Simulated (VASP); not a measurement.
# MgH2 (I4_1/acd) in VASP: notebook

The runs below take MgH2 through single point, relaxation of cell and atoms, with PBEsol.

Everything below comes from runs of VASP 6.6.1. Logs are shortened: lines on timing, memory, paths and dates and some standing lists are left out, and cuts for length are marked.

### Step 1. The cell of the first run

Symmetry: I4_1/acd, No. 142, tetragonal system. The conventional cell has a = 4.729 Å, b = 4.729 Å, c = 9.458 Å, α = 90.00°, β = 90.00°, γ = 90.00°. Mg (site symmetry 222) has 8 H at 1.83 to 2.34 Å within 2.4 Å. H (site symmetry 2) has 4 Mg at 1.83 to 2.34 Å and 6 H at 2.36 to 2.53 Å within 2.6 Å.

### Step 2. Single point, PBEsol (atoms displaced along a vibrational mode)

INCAR reads:

```
SYSTEM = MgH2
PREC = Accurate ; ENCUT = 520
EDIFF = 1E-7 ; ISMEAR = 1
SIGMA = 0.15 ; LREAL = .False.
LASPH = .True. ; NELM = 80
ALGO = Normal ; ISIF = 2
LWAVE = .False. ; LCHARG = .False.
GGA = PS ; NBANDS = 20
```

KPOINTS reads:

```
Automatic mesh
0
Gamma
  8 8 8
  0 0 0
```

POSCAR reads:

```
MgH2
1.0
    0.0000000000      0.0000000000     -4.7289545226
    4.7289545226      0.0000000000      0.0000000000
    2.3644772613     -4.7289545226     -2.3644772613
Mg H
4 8
Direct
    0.0000000000      0.0000000000      0.0000000000
    0.5000000000      0.5000000000      0.0000000000
    0.7500000000      0.2500000000      0.5000000000
    0.2500000000      0.7500000000      0.5000000000
    0.4701584537      0.3750000000      0.7500000000
    0.7798415463      0.8750000000      0.7500000000
    0.1250000000      0.7201584537      0.2500000000
    0.6250000000      0.0298415463      0.2500000000
    0.6250000000      0.5298415463      0.2500000000
    0.1250000000      0.2201584537      0.2500000000
    0.2798415463      0.8750000000      0.7500000000
    0.9701584537      0.3750000000      0.7500000000
```

Potentials or basis: VASP PAW PBE potentials, release 64 (Mg, H).

Run with:

```
cat potpaw_PBE.64/Mg/POTCAR potpaw_PBE.64/H/POTCAR > POTCAR
mpirun -np 1 vasp_std > vasp.out
```

OUTCAR:

```text
SYSTEM = MgH2
   PREC = Accurate
   ENCUT = 520
   EDIFF = 1E-7
   ISMEAR = 1
   LREAL = .False.
   LASPH = .True.
   NELM = 80
   ISIF = 2
   GGA = PS

 ion  position               nearest neighbor table
   1  0.000  0.000  0.000-   7 1.83  11 1.83   8 1.83  12 1.83   3 3.34   4 3.34   2 3.34   3 3.34
                             4 3.34   2 3.34   2 3.34   2 3.34   3 3.34   3 3.34   4 3.34   4 3.34
   2  0.500  0.500  0.000-   5 1.83   9 1.83   6 1.83  10 1.83   3 3.34   4 3.34   1 3.34   3 3.34
                             4 3.34   1 3.34   1 3.34   1 3.34   4 3.34   4 3.34   3 3.34   3 3.34
   3  0.750  0.250  0.500-   5 1.83   9 1.83   6 1.83  10 1.83   2 3.34   4 3.34   1 3.34   1 3.34
                             2 3.34   4 3.34   4 3.34   4 3.34   1 3.34   1 3.34   2 3.34   2 3.34
   4  0.250  0.750  0.500-   7 1.83  11 1.83   8 1.83  12 1.83   2 3.34   3 3.34   1 3.34   1 3.34
                             2 3.34   3 3.34   3 3.34   3 3.34   2 3.34   2 3.34   1 3.34   1 3.34
   5  0.470  0.375  0.750-   2 1.83   3 1.83
   6  0.780  0.875  0.750-   2 1.83   3 1.83
   7  0.125  0.720  0.250-   1 1.83   4 1.83
   8  0.625  0.030  0.250-   1 1.83   4 1.83
   9  0.625  0.530  0.250-   2 1.83   3 1.83
  10  0.125  0.220  0.250-   2 1.83   3 1.83
  11  0.280  0.875  0.750-   1 1.83   4 1.83
  12  0.970  0.375  0.750-   1 1.83   4 1.83

  LATTYP: Found a body centered tetragonal cell.
 ALAT       =     4.7289545226
 C/A-ratio  =     2.0000000000

  Lattice vectors:

 A1 = (  -2.3644772613,   4.7289545226,  -2.3644772613)
 A2 = (   2.3644772613,   4.7289545226,   2.3644772613)
 A3 = (   2.3644772613,  -4.7289545226,  -2.3644772613)

Analysis of symmetry for initial positions (statically):
=====================================================================
 Subroutine PRICEL returns:
 Original cell was already a primitive cell.

 Routine SETGRP: Setting up the symmetry group for a
 body centered tetragonal supercell.

 Subroutine GETGRP returns: Found 16 space group operations
 (whereof  4 operations were pure point group operations)
 out of a pool of 16 trial point group operations.

The static configuration has the point symmetry D_2 .
 The point group associated with its full space group is D_4h.

Analysis of symmetry for dynamics (positions and initial velocities):
=====================================================================
 Subroutine PRICEL returns:
 Original cell was already a primitive cell.

 Routine SETGRP: Setting up the symmetry group for a
[... 133 lines left out ...]
   ISIF   =      2    stress and relaxation
   ISYM   =      2    0-nonsym 1-usesym 2-fastsym
   POTIM  = 0.5000    time-step for ionic-motion
   TEBEG  =    0.0;   TEEND  =   0.0 temperature during run
   PSTRESS=    0.0 pullay stress
   NELECT =      16.0000    total number of electrons
   NUPDOWN=      -1.0000    fix difference up-down
   EMIN   =  10.00;   EMAX   =-10.00  energy-range for DOS
   EFERMI =   0.00;   METHOD = LEGACY
   ISMEAR =     1;   SIGMA  =   0.15  broadening in eV -4-tet -1-fermi 0-gaus
   EFERMI_NEDOS =   21; number of points for ismear=-14 and -15
   IALGO  =     38    algorithm
   IMIX   =      4    mixing-type and parameters
     AMIX     =   0.40;   BMIX     =  1.00
     AMIX_MAG =   1.60;   BMIX_MAG =  1.00
  volume/ion in A,a.u.               =       8.81        59.47
  Fermi-wavevector in a.u.,A,eV,Ry     =   0.872334  1.648473 10.353590  0.760967
  Thomas-Fermi vector in A             =   1.991569
   LORBIT       =      0    0 simple, 1 ext, 2 COOP (PROOUT), +10 PAW based schemes
   GGA     = PS    functional components
   LHFCALC =     F    Hartree Fock is set to
   AEXX    =    0.0000 exact exchange contribution
   IVDW    =     0    specifies the selected vdW correction
   LEPSILON=     F    determine dielectric tensor
   LRPA    =     F    only Hartree local field effects (RPA)
 non-spin polarized calculation
 Methfessel and Paxton  Order N= 1 SIGMA  =   0.15
  energy-cutoff  :      520.00
  volume of cell :      105.75
 maximum number of plane-waves:      2897
   NGX = 17   NGY = 17   NGZ = 21

 number of electron      15.9999999 magnetization

 Free energy of the ion-electron system (eV)
  ---------------------------------------------------
  ext. energy  EPLUGINS =         0.00000000
  ---------------------------------------------------
  free energy    TOTEN  =       -34.45260930 eV

  energy without entropy =      -34.45415814  energy(sigma->0) =      -34.45312558

 E-fermi :   1.4269     XC(G=0):  -9.1488

 val. band max:        1.3774165397   @ k =  -0.2500   0.2500   0.0000
 cond. band min:       2.5389261831   @ k =   0.0000   0.0000   0.0000
 fundamental gap:      1.1615096434
 Fermi energy:         1.4268507907

 k-point     1 :       0.0000    0.0000    0.0000
  band No.  band energies     occupation
      1      -7.0939      2.00000
      2      -2.7887      2.00000
      3      -1.5673      2.00000
      4      -1.5673      2.00000
      5      -0.9077      2.00000
      6      -0.9077      2.00000
[... 541 lines left out ...]
     19      10.9387      0.00000
     20      12.3864      0.00000

 [... further k-points ...]
[... 5 lines left out ...]
  --------------------------------------------------------------------------------------
  -------------------------------------------------------------------------------------
  Total        3.5909475      1.8917280      3.5909475     -0.0000000      0.0000000      0.0000000
  in kB       54.4031717     28.6598463     54.4031717     -0.0000000      0.0000000      0.0000000
  external PRESSURE =      45.8220632 kB  Pullay stress =       0.0000000 kB

 VOLUME and BASIS-vectors are now :
 -----------------------------------------------------------------------------
  energy-cutoff  :      520.00
  volume of cell :      105.75
      direct lattice vectors                 reciprocal lattice vectors
     0.000000000  0.000000000 -4.728954523     0.000000000  0.105731615 -0.211463230
     4.728954523  0.000000000  0.000000000     0.211463230  0.105731615  0.000000000
     2.364477261 -4.728954523 -2.364477261     0.000000000 -0.211463230  0.000000000

 POSITION                                       TOTAL-FORCE (eV/Angst)
 -----------------------------------------------------------------------------------
      0.00000      0.00000      0.00000        -0.000000     -0.000000     -0.000000
      2.36448      0.00000     -2.36448        -0.000000     -0.000000     -0.000000
      2.36448     -2.36448     -4.72895        -0.000000     -0.000000     -0.000000
      4.72895     -2.36448     -2.36448        -0.000000     -0.000000     -0.000000
      3.54672     -3.54672     -3.99672        -0.000000      0.000000      0.320272
      5.91119     -3.54672     -5.46119        -0.000000     -0.000000     -0.320272
      3.99672     -1.18224     -1.18224        -0.320272     -0.000000     -0.000000
      0.73224     -1.18224     -3.54672         0.320272      0.000000     -0.000000
      3.09672     -1.18224     -3.54672         0.320272     -0.000000     -0.000000
      1.63224     -1.18224     -1.18224        -0.320272      0.000000     -0.000000
      5.91119     -3.54672     -3.09672        -0.000000      0.000000     -0.320272
      3.54672     -3.54672     -6.36119        -0.000000      0.000000      0.320272
 -----------------------------------------------------------------------------------
    total drift:                                0.000000     -0.000000     -0.000000

  FREE ENERGIE OF THE ION-ELECTRON SYSTEM (eV)
  ---------------------------------------------------
  free  energy   TOTEN  =       -34.4526092971 eV

  energy  without entropy=      -34.4541581380  energy(sigma->0) =      -34.45312558
```

OSZICAR:

```text
N       E                     dE             d eps       ncg     rms          rms(c)
DAV:   1     0.547738097307E+01    0.54774E+01   -0.55035E+03  2360   0.629E+02
DAV:   2    -0.344722009230E+02   -0.39950E+02   -0.36356E+02  2996   0.988E+01
DAV:   3    -0.369327339322E+02   -0.24605E+01   -0.24455E+01  3016   0.227E+01
DAV:   4    -0.369460988218E+02   -0.13365E-01   -0.13363E-01  2780   0.183E+00
DAV:   5    -0.369462294985E+02   -0.13068E-03   -0.13068E-03  2824   0.194E-01    0.897E+00
DAV:   6    -0.351213457982E+02    0.18249E+01   -0.79333E-01  2596   0.387E+00    0.465E+00
DAV:   7    -0.344456380507E+02    0.67571E+00   -0.11900E+00  2676   0.486E+00    0.678E-01
DAV:   8    -0.344534441453E+02   -0.78061E-02   -0.30013E-02  2664   0.819E-01    0.168E-01
DAV:   9    -0.344525954465E+02    0.84870E-03   -0.96948E-04  3000   0.146E-01    0.232E-02
DAV:  10    -0.344526153166E+02   -0.19870E-04   -0.83613E-05  2692   0.420E-02    0.206E-02
DAV:  11    -0.344526092156E+02    0.61010E-05   -0.99903E-06  2632   0.129E-02    0.156E-03
DAV:  12    -0.344526092971E+02   -0.81531E-07   -0.46218E-07  2732   0.333E-03
   1 F= -.34452609E+02 E0= -.34453126E+02  d E =0.154884E-02
```

Run time: 42 s. Hardware: 1 thread of Intel Xeon 6975P-C (Granite Rapids), shared host; peak memory 0.29 GiB.

Results:

| Item | Value |
| --- | --- |
| Free energy | -34.4526 eV |
| Pressure | 4.6 GPa |
| Largest force | 0.320 eV/Å |
| Band gap on the k mesh | 1.16 eV (least direct gap 1.59 eV) |

Forces on the atoms (eV/Å):
```
Mg   0.000  0.000  0.000
Mg   0.000  0.000  0.000
Mg   0.000  0.000  0.000
Mg   0.000  0.000  0.000
H    0.000  0.000  0.320
H    0.000  0.000 -0.320
H   -0.320  0.000  0.000
H    0.320  0.000  0.000
H    0.320  0.000  0.000
H   -0.320  0.000  0.000
H    0.000  0.000 -0.320
H    0.000  0.000  0.320
```

Levels at points of the mesh, in eV from the valence-band top:
| k point | band 4 | band 5 | band 6 | band 7 | band 8 | band 9 | band 10 | band 11 | band 12 | band 13 |
| --- | --- | --- | --- | --- | --- | --- | --- | --- | --- | --- |
| (0.00, 0.00, 0.00) | -2.94 | -2.29 | -2.29 | -1.51 | -0.65 | 1.16 | 2.45 | 3.12 | 4.23 | 5.43 |
| (0.50, 0.00, 0.00) | -3.95 | -2.44 | -2.44 | -0.70 | -0.70 | 3.30 | 3.30 | 4.62 | 4.62 | 5.72 |
| (0.50, 0.50, 0.00) | -4.15 | -4.08 | -4.08 | -1.73 | -1.73 | 4.38 | 4.38 | 7.32 | 7.32 | 7.43 |
| (0.00, 0.00, 0.50) | -3.85 | -1.35 | -1.35 | -0.66 | -0.66 | 3.05 | 3.05 | 6.44 | 6.44 | 6.52 |

Caveat: the cell differs from its parent crystal (atoms displaced along a vibrational mode); the cell stands under pressure; the PAW data sets were made with another functional, which shifts forces and pressure a little.

### Step 3. Single point, PBEsol

This run uses another cell than the first one, of 9.21 Å³/atom.

INCAR reads:

```
SYSTEM = MgH2
ALGO = Normal
EDIFF = 1E-7
ENCUT = 520
GGA = PS
ISIF = 2
ISMEAR = 1
LASPH = .True.
LCHARG = .True.
LELF = .True.
LREAL = .False.
LVHAR = .True.
LWAVE = .False.
NBANDS = 20
NELM = 80
PREC = Accurate
SIGMA = 0.15
```

KPOINTS reads:

```
k-points
0
Gamma
  8 8 8
  0 0 0
```

POSCAR reads:

```
MgH2
1.0
    0.0000000000      0.0000000000     -4.8279874294
    4.8279874294      0.0000000000      0.0000000000
    2.4139937147     -4.7419239334     -2.4139937147
Mg H
4 8
Direct
    0.0000000000      0.0000000000      0.0000000000
    0.5000000000      0.5000000000      0.0000000000
    0.7500000000      0.2500000000      0.5000000000
    0.2500000000      0.7500000000      0.5000000000
    0.4441998398      0.3750000000      0.7500000000
    0.8058001602      0.8750000000      0.7500000000
    0.1250000000      0.6941998398      0.2500000000
    0.6250000000      0.0558001602      0.2500000000
    0.6250000000      0.5558001602      0.2500000000
    0.1250000000      0.1941998398      0.2500000000
    0.3058001602      0.8750000000      0.7500000000
    0.9441998398      0.3750000000      0.7500000000
```

Potentials or basis: VASP PAW PBE potentials, release 64 (Mg, H).

Run with:

```
cat potpaw_PBE.64/Mg/POTCAR potpaw_PBE.64/H/POTCAR > POTCAR
mpirun -np 1 vasp_std > vasp.out
```

Run time: 44 s. Hardware: 1 thread of Intel Xeon 6975P-C (Granite Rapids), shared host; peak memory 0.29 GiB.

Results (log left out):

```yaml
Free_energy: -34.6826 eV
Pressure: -0.4 GPa
Band_gap_on_the_k_mesh: 0.88 eV (least direct gap 1.12 eV)
```

Levels at points of the mesh, in eV from the valence-band top:
| k point | band 5 | band 6 | band 7 | band 8 | band 9 | band 10 | band 11 | band 12 |
| --- | --- | --- | --- | --- | --- | --- | --- | --- |
| (0.00, 0.00, 0.00) | -2.91 | -2.91 | -1.69 | -0.31 | 0.88 | 2.03 | 2.49 | 3.17 |
| (0.50, 0.00, 0.00) | -2.89 | -2.89 | -0.90 | -0.90 | 2.69 | 2.69 | 4.26 | 4.26 |
| (0.50, 0.50, 0.00) | -4.35 | -4.35 | -1.93 | -1.93 | 3.96 | 3.96 | 6.80 | 6.80 |
| (0.00, 0.00, 0.50) | -1.28 | -1.28 | -1.01 | -1.01 | 2.02 | 2.02 | 5.89 | 5.89 |

Caveat: the PAW data sets were made with another functional, which shifts forces and pressure a little. A k mesh can miss the band edges.

(Part 1 of 2 ends here.)
